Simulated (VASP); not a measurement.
# CrTe: how cutoff and mesh change the relaxed cell, part 2 of 2

How far does the relaxed cell of CrTe depend on cutoff and k mesh? The starting structure is a measured crystal structure from the Crystallography Open Database. The first relaxation on each setting starts from this cell expanded by 3 % in volume.

VASP 6.6.1.

Results so far: reference 20.80 Å³ an atom; a cutoff of 270 eV 20.26 Å³ an atom.

**4. Relaxation with a 6×6×3 mesh**

Level of this step: PBEsol, spin-polarised from a ferromagnetic start; plane waves and PAW (Te, Cr_pv) (VASP).

Against step 2 the input has a 6×6×3 mesh. This run starts from the cell of an earlier relaxation, which isn't shown; the restart sets up the plane waves anew.

Input file INCAR:

```
SYSTEM = CrTe
PREC = Accurate
ENCUT = 450
EDIFF = 1E-06
NELM = 100
ISMEAR = 0
SIGMA = 0.05
LREAL = .FALSE.
ALGO = Normal
GGA = PS
NBANDS = 30
ISPIN = 2
MAGMOM = 0 0 3 3
LASPH = .TRUE.
LMAXMIX = 4
LORBIT = 11
LWAVE = .FALSE.
LCHARG = .FALSE.
KPAR = 8
IBRION = 2
NSW = 50
ISIF = 3
EDIFFG = -0.006
```

Input file POSCAR:

```
CrTe
1.0
    4.0441447263      0.0000000000      0.0000000000
   -2.0220723631      3.5023320695      0.0000000000
    0.0000000000      0.0000000000      5.9678607357
Te Cr
2 2
Direct
    0.6666666667      0.3333333333      0.7500000000
    0.3333333333      0.6666666667      0.2500000000
    0.0000000000      0.0000000000      0.5000000000
    0.0000000000      0.0000000000      0.0000000000
```

Input file KPOINTS:

```
Automatic mesh
0
Gamma
6 6 3
0 0 0
```

The projector-augmented-wave data sets are Te and Cr_pv (PBE family, release 64).

Launch:

```
mpirun -np 8 vasp_std
```

Output:

```text
[... set-up lines as in an earlier step ...]
 entering main loop
       N       E                     dE             d eps       ncg     rms          rms(c)
DAV:   1     0.302503056357E+03    0.30250E+03   -0.16825E+04  1800   0.104E+03
DAV:   2    -0.118195952161E+02   -0.31432E+03   -0.29987E+03  1734   0.317E+02
DAV:   3    -0.279760289042E+02   -0.16156E+02   -0.15807E+02  2050   0.784E+01
DAV:   4    -0.283331993354E+02   -0.35717E+00   -0.35653E+00  2002   0.108E+01
[...]
DAV:  14    -0.273341272513E+02    0.43402E-05   -0.15411E-05  1976   0.275E-02    0.196E-02
DAV:  15    -0.273341260198E+02    0.12315E-05   -0.10839E-06  1548   0.736E-03    0.463E-03
DAV:  16    -0.273341258355E+02    0.18427E-06   -0.15845E-07  1170   0.286E-03
   1 F= -.27334126E+02 E0= -.27332954E+02  d E =-.273341E+02  mag=     7.0470
[...]
N       E                     dE             d eps       ncg     rms          rms(c)
DAV:   1    -0.273349802159E+02   -0.85420E-03   -0.14389E-02  1806   0.107E+00    0.264E-01
DAV:   2    -0.273345850364E+02    0.39518E-03   -0.52548E-03  1878   0.710E-01    0.277E-01
DAV:   3    -0.273341924632E+02    0.39257E-03   -0.80192E-04  1866   0.285E-01    0.591E-02
DAV:   4    -0.273341673019E+02    0.25161E-04   -0.99415E-05  1882   0.436E-02    0.388E-02
DAV:   5    -0.273341558248E+02    0.11477E-04   -0.23732E-05  2100   0.353E-02    0.156E-02
DAV:   6    -0.273341545821E+02    0.12427E-05   -0.15359E-06  1646   0.866E-03    0.110E-02
DAV:   7    -0.273341543230E+02    0.25911E-06   -0.40156E-07  1026   0.557E-03
   2 F= -.27334154E+02 E0= -.27332974E+02  d E =-.284875E-04  mag=     7.0474
 trial-energy change:   -0.000028  1 .order   -0.000032   -0.000064   -0.000000
 step:   1.0038(harm=  1.0038)  dis= 0.00000  next Energy=   -27.334158 (dE=-0.323E-04)
 reached required accuracy - stopping structural energy minimisation
```

Wall time 13 s (8 MPI ranks of Intel Xeon 6975P-C (Granite Rapids), shared host); peak memory 2 GiB; 1.7 min of CPU time.

OUTCAR, selected parts (step 4):

```text
  Total        0.0226379      0.0226379     -0.0108659      0.0000000      0.0000000      0.0000000
  in kB        0.4296121      0.4296121     -0.2062086      0.0000000      0.0000000      0.0000000
  external PRESSURE =       0.2176719 kB  Pullay stress =       0.0000000 kB

 POSITION                                       TOTAL-FORCE (eV/Angst)
 -----------------------------------------------------------------------------------
      2.02168      1.16722      4.47215        -0.000000      0.000000      0.000000
     -0.00000      2.33443      1.49072         0.000000     -0.000000     -0.000000
      2.02168      3.50165      2.98143         0.000000      0.000000      0.000000
      2.02168      3.50165     -0.00000        -0.000000      0.000000      0.000000
 -----------------------------------------------------------------------------------
    total drift:                               -0.000000      0.000000      0.000000

  FREE ENERGIE OF THE ION-ELECTRON SYSTEM (eV)
  ---------------------------------------------------
  free  energy   TOTEN  =       -27.3341543230 eV

  energy  without entropy=      -27.3317929842  energy(sigma->0) =      -27.33297365

 magnetization (x)
# of ion       s       p       d       tot
------------------------------------------
    1        0.007  -0.128   0.025  -0.096
    2        0.007  -0.128   0.025  -0.096
    3        0.040   0.036   3.238   3.314
    4        0.040   0.036   3.238   3.314
--------------------------------------------------
tot          0.094  -0.183   6.525   6.436

[... 1 part as in an earlier step ...]

[... 3 further parts left out ...]
[key lines of the parts left out:]
E-fermi :   8.7169
```

With a 6×6×3 mesh the cell ends at 21.106 Å³ an atom, +1.46 % from the reference.

**5. Relaxation with a cutoff of 600 eV**

Against step 2 the input has ENCUT = 600. This run starts from the cell of an earlier relaxation, which isn't shown; the restart sets up the plane waves anew.

Edit INCAR of step 4 so:

```diff
@@ -2,3 +2,3 @@
 PREC = Accurate
-ENCUT = 450
+ENCUT = 600
 EDIFF = 1E-06
```

Input file POSCAR:

```
CrTe
1.0
    4.0366523667      0.0000000000      0.0000000000
   -2.0183261834      3.4958434958      0.0000000000
    0.0000000000      0.0000000000      5.9153296716
Te Cr
2 2
Direct
    0.6666666667      0.3333333333      0.7500000000
    0.3333333333      0.6666666667      0.2500000000
    0.0000000000      0.0000000000      0.5000000000
    0.0000000000      0.0000000000      0.0000000000
```

Input file KPOINTS:

```
Automatic mesh
0
Gamma
10 10 6
0 0 0
```

Launch:

```
mpirun -np 8 vasp_std
```

Output:

```text
[... set-up lines as in an earlier step ...]
 entering main loop
       N       E                     dE             d eps       ncg     rms          rms(c)
DAV:   1     0.350415160684E+03    0.35042E+03   -0.19547E+04  6808   0.130E+03
DAV:   2    -0.929761652634E+01   -0.35971E+03   -0.34453E+03  6888   0.361E+02
DAV:   3    -0.279031835707E+02   -0.18606E+02   -0.18106E+02  8144   0.881E+01
DAV:   4    -0.283352298429E+02   -0.43205E+00   -0.43102E+00  7674   0.122E+01
[...]
DAV:  12    -0.273166966990E+02   -0.75010E-04   -0.26070E-04  7796   0.955E-02    0.751E-02
DAV:  13    -0.273166964896E+02    0.20938E-06   -0.21335E-05  8600   0.343E-02    0.167E-02
DAV:  14    -0.273166955344E+02    0.95517E-06   -0.28824E-06  6604   0.851E-03
   1 F= -.27316696E+02 E0= -.27314170E+02  d E =-.273167E+02  mag=     6.7522
[...]
2 F= -.27316694E+02 E0= -.27314173E+02  d E =0.202816E-05  mag=     6.7493
[...]
3 F= -.27316696E+02 E0= -.27314172E+02  d E =-.480625E-06  mag=     6.7511
[...]
4 F= -.27316706E+02 E0= -.27314188E+02  d E =-.100420E-04  mag=     6.7528
[...]
5 F= -.27316714E+02 E0= -.27314214E+02  d E =-.179471E-04  mag=     6.7581
[...]
reached required accuracy - stopping structural energy minimisation
```

Run time: 65 s. Hardware: 8 MPI ranks; peak memory 3.5 GiB.

From OUTCAR (step 5):

```text
  Total       -0.0104127     -0.0104127     -0.0002972      0.0000000      0.0000000      0.0000000
  in kB       -0.1998072     -0.1998072     -0.0057033      0.0000000      0.0000000      0.0000000
  external PRESSURE =      -0.1351059 kB  Pullay stress =       0.0000000 kB

 POSITION                                       TOTAL-FORCE (eV/Angst)
 -----------------------------------------------------------------------------------
      2.01711      1.16458      4.44300         0.000000     -0.000000      0.000000
     -0.00000      2.32915      1.48100        -0.000000      0.000000     -0.000000
      0.00000     -0.00000      2.96200         0.000000     -0.000000      0.000000
      0.00000      0.00000     -0.00000         0.000000     -0.000000      0.000000
 -----------------------------------------------------------------------------------
    total drift:                               -0.000000      0.000000      0.000000

  FREE ENERGIE OF THE ION-ELECTRON SYSTEM (eV)
  ---------------------------------------------------
  free  energy   TOTEN  =       -27.3167139622 eV

  energy  without entropy=      -27.3117132170  energy(sigma->0) =      -27.31421359

 magnetization (x)
# of ion       s       p       d       tot
------------------------------------------
    1        0.004  -0.127   0.023  -0.100
    2        0.004  -0.127   0.023  -0.100
    3        0.038   0.035   3.129   3.202
    4        0.038   0.035   3.129   3.202
--------------------------------------------------
tot          0.082  -0.185   6.305   6.202

[... 2 parts as in an earlier step ...]

[... 2 further parts left out ...]
[key lines of the parts left out:]
E-fermi :   8.9205
```

With a cutoff of 600 eV the cell ends at 20.874 Å³ an atom, +0.35 % from the reference.

**6. Relaxation with a 14×14×8 mesh**

Against step 2 the input has a 14×14×8 mesh. This run starts from the cell of an earlier relaxation, which isn't shown; the restart sets up the plane waves anew.

Edit INCAR of step 5 so:

```diff
@@ -2,3 +2,3 @@
 PREC = Accurate
-ENCUT = 600
+ENCUT = 450
 EDIFF = 1E-06
```

Input file POSCAR:

```
CrTe
1.0
    4.0343441859      0.0000000000      0.0000000000
   -2.0171720929      3.4938445526      0.0000000000
    0.0000000000      0.0000000000      5.9216480161
Te Cr
2 2
Direct
    0.6666666667      0.3333333333      0.7500000000
    0.3333333333      0.6666666667      0.2500000000
    0.0000000000      0.0000000000      0.5000000000
    0.0000000000      0.0000000000      0.0000000000
```

Input file KPOINTS:

```
Automatic mesh
0
Gamma
14 14 8
0 0 0
```

Launch:

```
mpirun -np 8 vasp_std
```

Output:

```text
[... set-up lines as in an earlier step ...]
 entering main loop
       N       E                     dE             d eps       ncg     rms          rms(c)
DAV:   1     0.297430888601E+03    0.29743E+03   -0.16968E+04 15664   0.104E+03
DAV:   2    -0.124386337175E+02   -0.30987E+03   -0.29592E+03 14982   0.315E+02
DAV:   3    -0.279956706378E+02   -0.15557E+02   -0.15201E+02 17264   0.770E+01
DAV:   4    -0.283358616632E+02   -0.34019E+00   -0.33949E+00 16950   0.106E+01
[...]
DAV:  12    -0.273164687335E+02   -0.84561E-04   -0.23761E-04 16530   0.920E-02    0.658E-02
DAV:  13    -0.273164698245E+02   -0.10911E-05   -0.20879E-05 18962   0.343E-02    0.162E-02
DAV:  14    -0.273164690659E+02    0.75861E-06   -0.29798E-06 13984   0.854E-03
   1 F= -.27316469E+02 E0= -.27314632E+02  d E =-.273165E+02  mag=     6.7897
[... from here on, the cycles between the ionic steps are left out ...]
   2 F= -.27316489E+02 E0= -.27314654E+02  d E =-.202405E-04  mag=     6.7780
   3 F= -.27316496E+02 E0= -.27314663E+02  d E =-.270437E-04  mag=     6.7837
   4 F= -.27316497E+02 E0= -.27314664E+02  d E =-.277789E-04  mag=     6.7806
   5 F= -.27316498E+02 E0= -.27314665E+02  d E =-.285182E-04  mag=     6.7824
   6 F= -.27316497E+02 E0= -.27314664E+02  d E =-.278276E-04  mag=     6.7833
   7 F= -.27316497E+02 E0= -.27314665E+02  d E =-.279116E-04  mag=     6.7836
   8 F= -.27316495E+02 E0= -.27314661E+02  d E =0.158044E-05  mag=     6.7787
   9 F= -.27316499E+02 E0= -.27314666E+02  d E =-.179893E-05  mag=     6.7818
  10 F= -.27316513E+02 E0= -.27314681E+02  d E =-.145884E-04  mag=     6.7811
  11 F= -.27316523E+02 E0= -.27314690E+02  d E =-.247112E-04  mag=     6.7798
[...]
reached required accuracy - stopping structural energy minimisation
```

Wall time 2.4 min (8 MPI ranks); peak memory 3.9 GiB; 19 min of CPU time.

OUTCAR, selected parts (step 6):

```text
  Total       -0.0099344     -0.0099344     -0.0205779     -0.0000000      0.0000000      0.0000000
  in kB       -0.1908843     -0.1908843     -0.3953954     -0.0000000      0.0000000      0.0000000
  external PRESSURE =      -0.2590547 kB  Pullay stress =       0.0000000 kB

 POSITION                                       TOTAL-FORCE (eV/Angst)
 -----------------------------------------------------------------------------------
      2.01823      1.16523      4.43210        -0.000000      0.000000      0.000000
     -0.00000      2.33045      1.47737         0.000000     -0.000000      0.000000
      0.00000      0.00000      2.95473         0.000000      0.000000      0.000000
      0.00000      0.00000      0.00000        -0.000000      0.000000      0.000000
 -----------------------------------------------------------------------------------
    total drift:                                0.000000     -0.000000      0.000000

  FREE ENERGIE OF THE ION-ELECTRON SYSTEM (eV)
  ---------------------------------------------------
  free  energy   TOTEN  =       -27.3165234876 eV

  energy  without entropy=      -27.3128573992  energy(sigma->0) =      -27.31469044

 magnetization (x)
# of ion       s       p       d       tot
------------------------------------------
    1        0.004  -0.124   0.024  -0.096
    2        0.004  -0.124   0.024  -0.096
    3        0.038   0.036   3.131   3.204
    4        0.038   0.036   3.131   3.204
--------------------------------------------------
tot          0.083  -0.176   6.309   6.216

[... 1 part as in an earlier step ...]

[... 3 further parts left out ...]
[key lines of the parts left out:]
E-fermi :   8.9285
```

With a 14×14×8 mesh the cell ends at 20.846 Å³ an atom, +0.21 % from the reference.

**7. All runs side by side**

```csv
run,volume (Å³/atom),change (%),pressure left (GPa),core minutes
reference,20.802,-,0.02,24.1
a cutoff of 270 eV,20.255,-2.63,-0.02,16.5
a 6×6×3 mesh,21.106,1.46,0.02,10.0
a cutoff of 600 eV,20.874,0.35,-0.01,28.5
a 14×14×8 mesh,20.846,0.21,-0.03,41.7
```

Core minutes are wall time times ranks, summed over the relaxations behind a row (those for a bulk modulus apart), on shared hosts.

**8. Outcome**

```yaml
volume_of_the_reference: 20.80 Å³/atom
volume_against_the_reference_a_cutoff_of_270_ev: -2.63 %
volume_against_the_reference_a_6x6x3_mesh: +1.46 %
volume_against_the_reference_a_cutoff_of_600_ev: +0.35 %
volume_against_the_reference_a_14x14x8_mesh: +0.21 %
```

**Reading.** The volume moves most with a cutoff of 270 eV: -2.63 % against the reference (450 eV, 10×10×6 mesh). On finer settings it changes by +0.35 % with a cutoff of 600 eV and +0.21 % with a 14×14×8 mesh. The relaxations stop with up to 0.03 GPa left, which at a bulk modulus of 50 GPa, to name a scale, is 0.05 % of the volume, and more along a soft axis. That understates it: a restart alone still moved the volume by up to 1.3 %. A cell that shrinks at the lower cutoff is the usual mark of Pulay stress, the error that a plane-wave basis makes when it is kept while the volume changes. Further runs on this material are not shown.

[Lines on the potential files, build, host, timing and source positions are cut from VASP's logs without a mark.]

[Logs are printed without paths, hosts, clocks, repeated set-up lines and the standing remarks that a program may print on its own settings, such as how far it seeks lower states.]

[Hosts, paths, dates, database ids (printed as entryN), source tags and the programs' standing remarks are cut or masked in the printed files.]
